For the lattice constants of bulk TiTe$_2$, an experienced practitioner would go straight to PBE with the D3(BJ) dispersion correction. The crystal is a stack of Te–Ti–Te layers, strongly bonded inside and weakly bound to each other. Plain PBE describes the bonds within a layer well, but it lacks the long-range attraction between layers and tends to leave them too far apart. D3 adds that attraction as a sum over atom pairs, at almost no cost beyond PBE itself. A van der Waals density functional derives the attraction from the electron density, so it can respond to the bonding, but each step needs more work. Hybrids would cost far more and still lack dispersion. Since the bulk shows no charge density wave, one formula unit is enough.

The values to be reproduced are quoted in "Emergence of charge density waves and a pseudogap in single-layer TiTe2" (2017, doi:10.1038/s41467-017-00641-1), which took them from earlier work on the bulk and states neither a temperature nor an error for them. Such constants normally come from diffraction, where the angles of the reflections give the spacings of the atomic planes.

```
quantity, as the paper describes it                                measured  unit  conditions  method  source
a: in-plane lattice constant of bulk                               3.777     Å     –           –       earlier work, as cited there
interlayer distance: trilayer-to-trilayer repeat distance along c  6.495     Å     –           –       earlier work, as cited there
```

The paper's own electron diffraction on a single-layer film gave $3.78 \pm 0.04$ Å in the plane, in agreement with the bulk value. It has no counterpart for the layer repeat.

The calculation, made with VASP, relaxes the cell and the atoms together (`ISIF = 3`). `GGA = PE` selects PBE, and `IVDW = 12` adds D3 with Becke–Johnson damping, which limits the correction at short range. The starting cell comes from a first relaxation. Restarting from it rebuilds the plane-wave basis for the new cell shape.

Input:

```
=== INCAR ===
SYSTEM = TiTe2
  ALGO = Normal
  EDIFF = 1E-7
  EDIFFG = -0.005
  ENCUT = 600
  GGA = PE
  IBRION = 2
  ISIF = 3
  ISMEAR = 1
  IVDW = 12
  LASPH = .True.
  LCHARG = .False.
  LREAL = .False.
  LWAVE = .False.
  NELM = 80
  NSW = 90
  PREC = Accurate
  SIGMA = 0.1
=== KPOINTS ===
k-points
0
Gamma
  12 12 6
  0 0 0
=== POSCAR ===
TiTe2
1.0
    3.6984931136     -0.0000000000     -0.0000000000
   -1.8492465568      3.2029889921      0.0000000000
   -0.0000000000     -0.0000000000      6.3674408082
  Ti              Te
     1     2
Direct
     0.0000000000000000    0.0000000000000000    0.0000000000000000
     0.6666666667000030    0.3333333332999970    0.2717248448683760
     0.3333333332999970    0.6666666667000030    0.7282751551316241
=== PAW datasets ===
Ti_sv Te (PBE set)
[the cell comes from an earlier relaxation]
```

Run as:

```
mpirun -np 1 vasp_std > vasp.out
```

Output ([...] marks what is left out):

```
--- OSZICAR ---
   1 F= -.17716019E+02 E0= -.17716084E+02  d E =-.177160E+02
   2 F= -.17716034E+02 E0= -.17716106E+02  d E =-.147759E-04
   3 F= -.17716034E+02 E0= -.17716107E+02  d E =-.151747E-04
   4 F= -.17716044E+02 E0= -.17716125E+02  d E =-.950501E-05
--- OUTCAR ---
 Subroutine INISYM returns: Found 12 space group operations
 Found    100 irreducible k-points:
[...]
  in kB       0.12089     0.12089     0.12759     0.00000    -0.00000     0.00000
  external pressure =        0.12 kB  Pullay stress =        0.00 kB
[...]
 VOLUME and BASIS-vectors are now :
  energy-cutoff  :      600.00
  volume of cell :       75.40
      direct lattice vectors                 reciprocal lattice vectors
     3.696118972 -0.000000000  0.000000000     0.270554062  0.156204460 -0.000000000
    -1.848059486  3.200932925 -0.000000000     0.000000000  0.312408921  0.000000000
     0.000000000 -0.000000000  6.372956327    -0.000000000  0.000000000  0.156913048
[...]
 POSITION                                       TOTAL-FORCE (eV/Angst)
      0.00000     -0.00000      0.00000         0.000000     -0.000000      0.000000
      1.84806      1.06698      1.73130        -0.000000      0.000000     -0.003582
     -0.00000      2.13396      4.64166         0.000000     -0.000000      0.003582
[...]
  FREE ENERGIE OF THE ION-ELECTRON SYSTEM (eV)
  free  energy   TOTEN  =       -17.7160437142 eV
  energy  without entropy=      -17.7162881207  energy(sigma->0) =      -17.71612518
[...]
 reached required accuracy - stopping structural energy minimisation
[...]
```

It took 5 min of wall time (5 min of CPU time) on 1 MPI rank of Intel Xeon Platinum 8488C (Sapphire Rapids), shared host; peak memory 0.33 GiB.

The lattice constants are the lengths of the first and third vectors under `VOLUME and BASIS-vectors`. The remaining pressure of 0.12 kB is negligible, the largest force is below the limit of 0.005 eV/Å, and the cell has moved by less than 0.1 % from its start. Both relaxations together took about 16 minutes of CPU time on one rank.

As a cheap check of how much the choice matters, plain PBE was also run with a coarse mesh ($6\times6\times3$), a 300 eV cutoff and a smaller titanium dataset. Its two relaxations took 85 s of CPU time on one rank of an older Xeon.

```
quantity                       unit  measured  PBE+D3(BJ): value, miss  PBE, coarse k mesh, 300 eV: value, miss
lattice constant a             Å     3.777     3.696, −0.081 (−2.1 %)   3.789, +0.012 (+0.3 %)
layer repeat distance along c  Å     6.495     6.373, −0.122 (−1.9 %)   6.601, +0.106 (+1.6 %)
```

PBE+D3(BJ) makes the crystal too small along both axes. The calculation has static nuclei, whereas a cell measured at room temperature, as is usual, is lengthened by vibrations: as a rule of thumb, roughly 0.1 to 0.5 % in the plane and 0.3 to 0.6 % across the layers. Allowing for this reduces the misses but leaves both above 1 %. Spin–orbit coupling, also absent, should change the lengths by a few tenths of a per cent at most.

The cheap check lies closer in the plane. Across the layers the two misses are similar in size and opposite in sign, and the thermal allowance is large enough to reverse their order. The other levels, all run with the finer mesh and the 600 eV cutoff, show what the coarse result is worth.

```
quantity                       unit  measured  PBE: value, miss        PBEsol: value, miss     optB86b-vdW: value, miss
lattice constant a             Å     3.777     3.771, −0.006 (−0.2 %)  3.697, −0.080 (−2.1 %)  3.748, −0.029 (−0.8 %)
layer repeat distance along c  Å     6.495     6.824, +0.329 (+5.1 %)  6.436, −0.059 (−0.9 %)  6.529, +0.034 (+0.5 %)
```

With these settings PBE gives a repeat about 0.22 Å longer than in the coarse run. The coarse run's fair value of $c$ is therefore an effect of its settings, not a success of PBE. Weakly bound layers respond strongly to small errors in stress; whether mesh, cutoff or dataset is mainly responsible would need runs that change one at a time.

The correction does what it was chosen for, but too strongly. It shortens the PBE repeat by about 0.45 Å, essentially all of it in the gap between the outer tellurium planes of neighbouring layers. That gap is 3.365 Å in PBE, 2.910 Å in PBE+D3(BJ), 2.989 Å in PBEsol and 3.084 Å in optB86b-vdW, while the layer itself keeps almost the same thickness. The correction also pulls $a$ down by about 0.075 Å, spoiling a good PBE value. Pair attraction acts inside the layers too, and it takes no account of screening by the carriers of a semimetal; that this lack of screening causes the excess is a conjecture.

The paper's own PBE calculations with D3, for films of two to four layers, gave 3.74 Å in the plane and repeats of 6.58 to 6.61 Å, which it judged close to experiment. Their repeats err on the long side, unlike the one found here. Finite thickness, a 320 eV cutoff, a different k mesh and possibly a different damping function separate the two sets. Thickness is unlikely to be the main cause, since the paper's repeat falls by only 0.03 Å from two to four layers. A bulk relaxation with D3's original zero damping, at the present settings, would test the part played by the damping.

The expert's choice did not pay here. optB86b-vdW came nearer on both axes, though its lead across the layers shrinks once thermal expansion is allowed for. PBEsol matches PBE+D3(BJ) in the plane and is nearer across the layers, without any explicit dispersion term; with the thermal allowance it would edge ahead of optB86b-vdW there by a few tenths of a per cent, a lead that is not secure, since the allowance is assumed and neither mesh nor smearing was tested for this metal. Plain PBE has the smallest tabulated miss in the plane but the largest across the layers. The coarse PBE run cost less and was nearer in the plane; its tabulated miss across the layers is slightly smaller too, but that owes to its settings. Relaxations with LDA, r2SCAN+rVV10 and rev-vdW-DF2 were planned but did not finish in time, so it remains open whether another dispersion-inclusive functional would hold both axes as well as optB86b-vdW.

Results with r2SCAN are not shown here.
